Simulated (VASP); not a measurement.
# HfO2: convergence with the plane-wave cutoff and k-mesh, part 4 of 4

Aim: find how far the plane-wave cutoff and k-mesh must be pushed for HfO2, and what that costs. The series runs use LDA. The start is a computed cell from the Materials Project.

VASP 6.6.1; LDA; plane waves and PAW (Hf_pv, O).

Still holding for the runs below: Spin-orbit coupling is off here; with elements this heavy it splits and shifts levels by tenths of an eV or more.

So far. Step 15 (K-mesh: 7 7 7): Against the run before the energy stays within 0.01 meV an atom and the pressure within 0.01 GPa, after 14 cycles in 32 s.

**16. K-mesh: 8 8 8**

The input, INCAR:

```
SYSTEM = HfO2
PREC = Accurate
ENCUT = 520
EDIFF = 1E-06
NELM = 100
ISMEAR = -1
SIGMA = 0.05
LREAL = .FALSE.
ALGO = Normal
GGA = CA
NBANDS = 56
LASPH = .TRUE.
LORBIT = 11
LWAVE = .FALSE.
LCHARG = .FALSE.
KPAR = 8
ISIF = 2
```

The input, POSCAR:

```
HfO2
1.0
    5.2194633600      0.0000000000      0.0000000000
    0.0000000000      5.0047636900      0.0000000000
    0.0000000000      0.0000000000      5.0326850500
Hf O
4 8
Direct
    0.0330060000      0.2674791800      0.2414403500
    0.4669940000      0.2674791800      0.7414403500
    0.5330060000      0.7325208200      0.2414403500
    0.9669940000      0.7325208200      0.7414403500
    0.3678725500      0.0713546000      0.3792672600
    0.1321274500      0.0713546000      0.8792672600
    0.7339485200      0.4601169500      0.4922923900
    0.7660514800      0.4601169500      0.9922923900
    0.2660514800      0.5398830500      0.9922923900
    0.2339485200      0.5398830500      0.4922923900
    0.8678725500      0.9286454000      0.3792672600
    0.6321274500      0.9286454000      0.8792672600
```

The input, KPOINTS:

```
Automatic mesh
0
Gamma
8 8 8
0 0 0
```

PAW data sets: Hf_pv and O (PBE family, release 64).

Launch:

```sh
> mpirun -np 8 vasp_std
```

The log of the run:

```text
[... set-up lines as in an earlier step ...]
 entering main loop
       N       E                     dE             d eps       ncg     rms          rms(c)
DAV:   1     0.543926135934E+03    0.54393E+03   -0.50298E+04 14000   0.158E+03
DAV:   2    -0.119317203515E+03   -0.66324E+03   -0.64361E+03 17504   0.406E+02
DAV:   3    -0.152805710581E+03   -0.33489E+02   -0.33353E+02 16584   0.828E+01
DAV:   4    -0.153219873773E+03   -0.41416E+00   -0.41342E+00 17512   0.101E+01
[...]
DAV:  12    -0.133009529142E+03    0.18242E-05   -0.13193E-04 16696   0.548E-02    0.628E-02
DAV:  13    -0.133009526799E+03    0.23429E-05   -0.25820E-05 16744   0.227E-02    0.213E-02
DAV:  14    -0.133009526468E+03    0.33105E-06   -0.23914E-06 11952   0.906E-03
   1 F= -.13300953E+03 E0= -.13300953E+03  d E =-.281235E-10
```

Elapsed: 60 s, on 8 MPI ranks of AMD EPYC 9R45, shared host; peak memory 5.4 GiB; 7.1 min of CPU time.

OUTCAR, selected parts (step 16):

```text
  Total       -5.8487231     -5.7260827     -5.7661721      0.0000000      0.0000000      0.0000000
  in kB      -71.2791422    -69.7845078    -70.2730813      0.0000000      0.0000000      0.0000000
  external PRESSURE =     -70.4455771 kB  Pullay stress =       0.0000000 kB

 POSITION                                       TOTAL-FORCE (eV/Angst)
 -----------------------------------------------------------------------------------
      0.17227      1.33867      1.21509         0.063240      0.052830      0.034635
      2.43746      1.33867      3.73144        -0.063240      0.052830      0.034635
      2.78201      3.66609      1.21509         0.063240     -0.052830      0.034635
      5.04719      3.66609      3.73144        -0.063240     -0.052830      0.034635
      1.92010      0.35711      1.90873        -0.029551      0.013712      0.045284
      0.68963      0.35711      4.42508         0.029551      0.013712      0.045284
      3.83082      2.30278      2.47755        -0.015902      0.065207     -0.079919
      3.99838      2.30278      4.99390         0.015902      0.065207     -0.079919
      1.38865      2.70199      4.99390         0.015902     -0.065207     -0.079919
      1.22109      2.70199      2.47755        -0.015902     -0.065207     -0.079919
      4.52983      4.64765      1.90873        -0.029551     -0.013712      0.045284
      3.29937      4.64765      4.42508         0.029551     -0.013712      0.045284
 -----------------------------------------------------------------------------------
    total drift:                                0.000000      0.000000     -0.001222

  FREE ENERGIE OF THE ION-ELECTRON SYSTEM (eV)
  ---------------------------------------------------
  free  energy   TOTEN  =      -133.0095264680 eV

  energy  without entropy=     -133.0095264679  energy(sigma->0) =     -133.00952647

[... 1 part as in an earlier step ...]

[... 2 further parts left out ...]
[key lines of the parts left out:]
E-fermi :   4.3228
```

Against the run before the energy stays within 0.01 meV an atom and the pressure within 0.01 GPa, after 14 cycles in 60 s.

**17. The k-mesh series as a table**

This step: convergence of LDA results with the mesh; plane waves and PAW (VASP 6.6.1).

This step runs nothing: it gathers the runs above.

Differences are taken from the run with 8 8 8. Results of the series, by row:

```
setting     status  energy less the reference (meV/atom)  pressure (GPa)  largest force difference (meV/Å)  gap (eV)  SCF cycles  wall time (s)
  2 2 2  converged                                 5.166          -6.971                             19.54     4.336          14            5.2
  3 3 3  converged                                0.2244          -7.043                             1.462     4.326          14            4.6
  4 4 4  converged                               0.02264          -7.045                              0.12     4.281          14           16.6
  5 6 5  converged                              0.001607          -7.045                             0.017     4.258          14             21
  7 7 7  converged                              0.002263          -7.045                             0.014     4.272          14             32
  8 8 8  converged                                     0          -7.045                                 0      4.24          14             60
```

**18. What came out**

```json
{
 "plane-wave cutoff from which the energy stays within 10 meV/atom of the reference": "ENCUT = 360",
 "plane-wave cutoff from which the energy stays within 1 meV/atom of the reference": "none before the reference itself",
 "plane-wave cutoff from which the pressure stays within 0.2 GPa of the reference": "none before the reference itself",
 "spread of the pressure over the plane-wave cutoff": "116 GPa",
 "spread of the energy over the plane-wave cutoff": "184 meV/atom",
 "k-mesh from which the energy stays within 10 meV/atom of the reference": "2 2 2",
 "k-mesh from which the energy stays within 1 meV/atom of the reference": "3 3 3",
 "k-mesh from which the pressure stays within 0.2 GPa of the reference": "2 2 2",
 "spread of the pressure over the k-mesh": "0.0743 GPa",
 "spread of the energy over the k-mesh": "5.17 meV/atom"
}
```

No run before the reference (ENCUT = 800) settles within 1 meV an atom of it; the nearest step is off by +1.0 meV an atom, -0.25 GPa, 0.9 meV/Å in forces. The pressure doesn't settle within 0.2 GPa before the reference. These cutoffs are 0.6 to 2 times the default of the data sets, about 400 eV; at the default the run is off by -2.2 meV an atom, -6.79 GPa, 10.2 meV/Å in forces, and at 1.3 times by +2.6 meV an atom, -0.01 GPa, 2.8 meV/Å in forces. Energy differences between like cells converge faster than these totals. From 3 3 3 on, the energy stays within 1 meV an atom of the reference, at 7.7 % of its time. The pressure holds within 0.2 GPa from 2 2 2 on. Differences are taken from the run with ENCUT = 800, which is itself not the exact limit. The runs at ENCUT = 240; ENCUT = 300; ENCUT = 360; ENCUT = 400 are over 30 meV an atom or 2 GPa off and describe the material poorly.

[Lines on the potential files, build, host, timing and source positions are cut from VASP's logs without a mark.]

[Logs are printed without paths, hosts, clocks, repeated set-up lines and the standing remarks that a program may print on its own settings, such as how far it seeks lower states.]

[Hosts, paths, dates, database ids (printed as entryN), source tags and the programs' standing remarks are cut or masked in the printed files.]

[A measured line is paired with the nearest computed mode of its activity, which favours agreement.]

[In band tables of VASP the shares of atoms and orbitals are scaled to a sum of 1 inside the atoms' spheres.]
